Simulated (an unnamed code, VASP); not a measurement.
## CoO in two plane-wave programs

Wanted: the spread between two codes on one cell, functional and k mesh.

Program: the unnamed code. Level of theory: plane waves, with VASP 6.6.1 beside it; single point at PBEsol, DFT+U. Results are calculated unless marked as measured.

### 1. Starting point

The structure is cubic, space group Fm-3m (No. 225). The conventional cell has a = 4.258 Å, b = 4.258 Å, c = 4.258 Å, α = 90.00°, β = 90.00°, γ = 90.00°. Co has 6 O at 2.13 Å nearest. Nearest to O lie 6 Co at 2.13 Å. Farther neighbours and most contacts between anions are not listed.

Coordinates:

```xyz
2
Lattice="0.0000 2.1290 2.1290 2.1290 0.0000 2.1290 2.1290 2.1290 0.0000" Properties=species:S:1:pos:R:3 pbc="T T T"
Co    0.0000    0.0000    0.0000
O     2.1290    2.1290    2.1290
```

### 2. VASP: single point, PBEsol, DFT+U

A single point gives forces, pressure and levels at one fixed geometry, so differences don't come from the geometry; what else differs is listed under the comparison.

Lines of VASP's logs that name or quote its potential files are left out.

INCAR reads:

```
SYSTEM = CoO
PREC = Accurate
ENCUT = 520
EDIFF = 1E-05
NELM = 100
ISMEAR = 0
SIGMA = 0.05
LREAL = .FALSE.
ALGO = Normal
GGA = PS
NBANDS = 14
ISPIN = 2
MAGMOM = 2 0
LDAU = .TRUE.
LDAUTYPE = 2
LDAUL = 2 -1
LDAUU = 3.32 0
LDAUJ = 0 0
LDAUPRINT = 1
LASPH = .TRUE.
LMAXMIX = 4
LORBIT = 11
LWAVE = .FALSE.
LCHARG = .FALSE.
KPAR = 4
```

POSCAR reads:

```
CoO
1.0
    0.0000000000      2.1290000000      2.1290000000
    2.1290000000      0.0000000000      2.1290000000
    2.1290000000      2.1290000000      0.0000000000
Co O
1 1
Direct
    0.0000000000      0.0000000000      0.0000000000
    0.5000000000      0.5000000000      0.5000000000
```

KPOINTS reads:

```
Automatic mesh
0
Gamma
12 12 12
0 0 0
```

The projector-augmented-wave data sets are Co and O (PBE family, release 64).

Command:

```
$ mpirun -np 4 vasp_std
```

Numbers of over 12 decimals in the logs are rounded to 6 here.

The program printed:

```text
[banner, memory and clock lines left out]
running    4 mpi-ranks, on    1 nodes
 distrk:  each k-point on    1 cores,    4 groups
 distr:  one band on    1 cores,    1 groups

 POSCAR found type information on POSCAR CoO
 POSCAR found :  2 types and       2 ions
|                                                                             |
|               ----> ADVICE to this user running VASP <----                  |
|                                                                             |
|     You enforced a specific xc type in the INCAR file but a different       |
|     [... a line on the potential file left out ...]
|     I HOPE YOU KNOW WHAT YOU ARE DOING!                                     |
|                                                                             |

 LDA part: xc-table for (Slater+PW92), standard interpolation
 POSCAR, INCAR and KPOINTS ok, starting setup
 FFT: planning ... GRIDC
 FFT: planning ... GRID_SOFT
 FFT: planning ... GRID
 WAVECAR not read
 entering main loop
       N       E                     dE             d eps       ncg     rms          rms(c)
DAV:   1     0.788584455610E+02    0.78858E+02   -0.70728E+03  4160   0.123E+03
DAV:   2    -0.875300251008E+01   -0.87611E+02   -0.76722E+02  4500   0.251E+02
DAV:   3    -0.135832215030E+02   -0.48302E+01   -0.47569E+01  4440   0.676E+01
DAV:   4    -0.136382519001E+02   -0.55030E-01   -0.55011E-01  4754   0.695E+00
DAV:   5    -0.136396077204E+02   -0.13558E-02   -0.13558E-02  4622   0.110E+00    0.169E+01
DAV:   6    -0.124262978635E+02    0.12133E+01   -0.17789E+01  4820   0.796E+01    0.185E+01
DAV:   7    -0.121334157024E+02    0.29288E+00   -0.32429E+00  4296   0.440E+01    0.818E+00
DAV:   8    -0.121662384035E+02   -0.32823E-01   -0.24315E-01  4600   0.685E+00    0.472E+00
DAV:   9    -0.121698031142E+02   -0.35647E-02   -0.83714E-02  5894   0.593E+00    0.796E-01
DAV:  10    -0.121680211100E+02    0.17820E-02   -0.16979E-02  5070   0.319E+00    0.179E-01
DAV:  11    -0.121679697905E+02    0.51320E-04   -0.32349E-03  5630   0.964E-01    0.771E-02
DAV:  12    -0.121680012448E+02   -0.31454E-04   -0.25214E-04  5248   0.228E-01    0.408E-02
DAV:  13    -0.121680283137E+02   -0.27069E-04   -0.73769E-05  5408   0.143E-01    0.212E-02
DAV:  14    -0.121680311529E+02   -0.28392E-05   -0.10633E-05  2340   0.487E-02
   1 F= -.12168031E+02 E0= -.12165391E+02  d E =-.528089E-02  mag=     2.9998
```

From OUTCAR (step 2):

```text
ion  position               nearest neighbor table
   1  0.000  0.000  0.000-   2 2.13   2 2.13   2 2.13   2 2.13   2 2.13   2 2.13
   2  0.500  0.500  0.500-   1 2.13   1 2.13   1 2.13   1 2.13   1 2.13   1 2.13

  LATTYP: Found a face centered cubic cell.
 ALAT       =     4.2580000000

 Subroutine GETGRP returns: Found 48 space group operations
 (whereof 48 operations were pure point group operations)

The static configuration has the point symmetry O_h .

 Found     72 irreducible k-points:

   k-points           NKPTS =     72   k-points in BZ     NKDIM =     72   number of bands    NBANDS=     14

   dimension x,y,z NGX =    24 NGY =   24 NGZ =   24
   dimension x,y,z NGXF=    48 NGYF=   48 NGZF=   48

   ENCUT  =  520.0 eV  38.22 Ry    6.18 a.u.   5.60  5.60  5.60*2*pi/ulx,y,z

   NELECT =      15.0000    total number of electrons

 k-points in reciprocal lattice and weights: Automatic mesh
   0.00000000  0.00000000  0.00000000       0.001
   0.08333333  0.00000000  0.00000000       0.005
   0.16666667  0.00000000  0.00000000       0.005
   0.25000000  0.00000000  0.00000000       0.005
   0.33333333  0.00000000  0.00000000       0.005
   0.41666667  0.00000000  0.00000000       0.005
   0.50000000  0.00000000  0.00000000       0.002
   0.08333333  0.08333333  0.00000000       0.003
   0.16666667  0.08333333  0.00000000       0.014
[...]
-0.33333333  0.50000000  0.16666667       0.007
  -0.25000000  0.50000000  0.25000000       0.003

atom =   1  type =  1  l = 2

 onsite density matrix

spin component  1

  0.9675  0.0000  0.0000 -0.0000 -0.0000
  0.0000  0.9675  0.0000 -0.0000 -0.0000
  0.0000  0.0000  1.0123  0.0000 -0.0000
 -0.0000 -0.0000  0.0000  0.9675 -0.0000
 -0.0000 -0.0000 -0.0000 -0.0000  1.0123

spin component  2

  0.6507 -0.0000  0.0000  0.0000 -0.0000
 -0.0000  0.6507  0.0000  0.0000 -0.0000
  0.0000  0.0000  0.1432  0.0000 -0.0000
  0.0000  0.0000  0.0000  0.6507  0.0000
 -0.0000 -0.0000 -0.0000  0.0000  0.1432

 occupancies and eigenvectors

  o =  0.1432  v =  0.0000  0.0000  0.0000  0.0000  0.0000  0.0000 -0.0000  0.0103 -0.0000  0.9999      0.0000  0.0000  0.0000  0.0000  0.0000  0.0000  0.0000  0.0000  0.0000  0.0000
  o =  0.1432  v =  0.0000  0.0000  0.0000  0.0000  0.0000  0.0000  0.0000  0.9999  0.0000 -0.0103      0.0000  0.0000  0.0000  0.0000  0.0000  0.0000  0.0000  0.0000  0.0000  0.0000
  o =  0.6507  v =  0.0000  0.0000  0.0000  0.0000  0.0000  0.0000  0.3205 -0.0000  0.9472 -0.0000      0.0000  0.0000  0.0000  0.0000  0.0000  0.0000  0.0000  0.0000  0.0000  0.0000
  o =  0.6507  v =  0.0000  0.0000  0.0000  0.0000  0.0000  1.0000  0.0000  0.0000  0.0000  0.0000      0.0000  0.0000  0.0000  0.0000  0.0000  0.0000  0.0000  0.0000  0.0000  0.0000
  o =  0.6507  v =  0.0000  0.0000  0.0000  0.0000  0.0000  0.0000  0.9472 -0.0000 -0.3205  0.0000      0.0000  0.0000  0.0000  0.0000  0.0000  0.0000  0.0000  0.0000  0.0000  0.0000
  o =  0.9675  v =  0.0000 -0.5583 -0.0000  0.8297 -0.0000  0.0000  0.0000  0.0000  0.0000  0.0000      0.0000  0.0000  0.0000  0.0000  0.0000  0.0000  0.0000  0.0000  0.0000  0.0000
  o =  0.9675  v =  0.0000  0.8297 -0.0000  0.5583 -0.0000  0.0000  0.0000  0.0000  0.0000  0.0000      0.0000  0.0000  0.0000  0.0000  0.0000  0.0000  0.0000  0.0000  0.0000  0.0000
  o =  0.9675  v =  1.0000  0.0000  0.0000  0.0000  0.0000  0.0000  0.0000  0.0000  0.0000  0.0000      0.0000  0.0000  0.0000  0.0000  0.0000  0.0000  0.0000  0.0000  0.0000  0.0000
  o =  1.0123  v =  0.0000 -0.0000 -0.9962 -0.0000 -0.0870  0.0000  0.0000  0.0000  0.0000  0.0000      0.0000  0.0000  0.0000  0.0000  0.0000  0.0000  0.0000  0.0000  0.0000  0.0000
  o =  1.0123  v =  0.0000 -0.0000  0.0870 -0.0000 -0.9962  0.0000  0.0000  0.0000  0.0000  0.0000      0.0000  0.0000  0.0000  0.0000  0.0000  0.0000  0.0000  0.0000  0.0000  0.0000

 average (electrostatic) potential at core
       1 -81.1118       2 -67.8397

 E-fermi :   7.3295

 spin component 1
 k-point     1 :       0.0000    0.0000    0.0000
  band No.  band energies     occupation
    ...
      5       3.0769      1.00000
      6       3.0769      1.00000
      7       4.8132      1.00000
      8       4.8132      1.00000
      9       4.8132      1.00000
     10       8.7481      0.00000
     11      24.4522      0.00000
     12      24.8315      0.00000
     13      24.8315      0.00000
     14      24.8315      0.00000

 k-point     2 :       0.0833    0.0000    0.0000
  band No.  band energies     occupation
    ...
      5       3.0961      1.00000
      6       3.0961      1.00000
      7       4.5180      1.00000
      8       5.0746      1.00000
      9       5.0746      1.00000
     10       9.2624      0.00000
     11      22.5830      0.00000
     12      24.7189      0.00000
     13      24.7189      0.00000
     14      26.2545      0.00000

 k-point     3 :       0.1667    0.0000    0.0000
  band No.  band energies     occupation
    ...
      5       3.2028      1.00000
      6       3.2028      1.00000
      7       4.2234      1.00000
      8       5.6214      1.00000
      9       5.6214      1.00000
     10      10.3439      0.00000
     11      20.6167      0.00000
     12      24.1075      0.00000
     13      24.1075      0.00000
     14      26.8375      0.00000

 k-point     4 :       0.2500    0.0000    0.0000
  band No.  band energies     occupation
    ...
      5       3.3689      1.00000
      6       3.3690      1.00000
      7       4.2381      1.00000
      8       6.1961      1.00000
      9       6.1962      1.00000
     10      11.4577      0.00000
     11      18.9477      0.00000
     12      23.0272      0.00000
     13      23.0272      0.00000
     14      26.9759      0.00000

 k-point     5 :       0.3333    0.0000    0.0000
  band No.  band energies     occupation
    ...
      5       3.5429      1.00000
      6       3.5429      1.00000
      7       4.3913      1.00000
      8       6.6791      1.00000
      9       6.6791      1.00000
     10      12.2859      0.00000
     11      17.7734      0.00000
     12      21.9960      0.00000
     13      21.9960      0.00000
     14      27.1200      0.00000

 k-point     6 :       0.4167    0.0000    0.0000
  band No.  band energies     occupation
    ...
      5       3.6740      1.00000
      6       3.6740      1.00000
      7       4.5531      1.00000
      8       7.0001      1.00000
      9       7.0001      1.00000
     10      12.6635      0.00000
     11      17.2071      0.00000
     12      21.2953      0.00000
     13      21.2953      0.00000
     14      27.3365      0.00000

  Total       -1.3264753     -1.3264753     -1.3264753     -0.0000000     -0.0000000      0.0000000
  in kB     -110.1165943   -110.1165943   -110.1165943     -0.0000000     -0.0000000      0.0000000
  external PRESSURE =    -110.1165943 kB  Pullay stress =       0.0000000 kB

  energy-cutoff  :      520.00
  volume of cell :       19.30
      direct lattice vectors                 reciprocal lattice vectors
     0.000000000  2.129000000  2.129000000    -0.234852043  0.234852043  0.234852043
     2.129000000  0.000000000  2.129000000     0.234852043 -0.234852043  0.234852043
     2.129000000  2.129000000  0.000000000     0.234852043  0.234852043 -0.234852043

 POSITION                                       TOTAL-FORCE (eV/Angst)
 -----------------------------------------------------------------------------------
      0.00000      0.00000      0.00000         0.000000      0.000000      0.000000
      2.12900      2.12900      2.12900        -0.000000     -0.000000     -0.000000
 -----------------------------------------------------------------------------------
    total drift:                                0.000000     -0.000000     -0.000000

  FREE ENERGIE OF THE ION-ELECTRON SYSTEM (eV)
  ---------------------------------------------------
  free  energy   TOTEN  =       -12.1680311529 eV

  energy  without entropy=      -12.1627502663  energy(sigma->0) =      -12.16539071

 total charge
# of ion       s       p       d       tot
------------------------------------------
    1        0.301   0.368   7.141   7.810
    2        1.547   3.424   0.000   4.970
--------------------------------------------------
tot          1.848   3.792   7.141  12.781

 magnetization (x)
# of ion       s       p       d       tot
------------------------------------------
    1        0.020   0.018   2.687   2.725
    2        0.024   0.237   0.000   0.261
--------------------------------------------------
tot          0.044   0.255   2.687   2.986

[... 6 further parts left out ...]
```

The run ends at a pressure of -11.01 GPa.

[end of part 1 of 2]

[Lines on the potential files, build, host, timing and source positions are cut from VASP's logs without a mark.]

[Logs are printed without paths, hosts, clocks, repeated set-up lines and the standing remarks that a program may print on its own settings, such as how far it seeks lower states.]

[Hosts, paths, dates, database ids (printed as entryN), source tags and the programs' standing remarks are cut or masked in the printed files.]
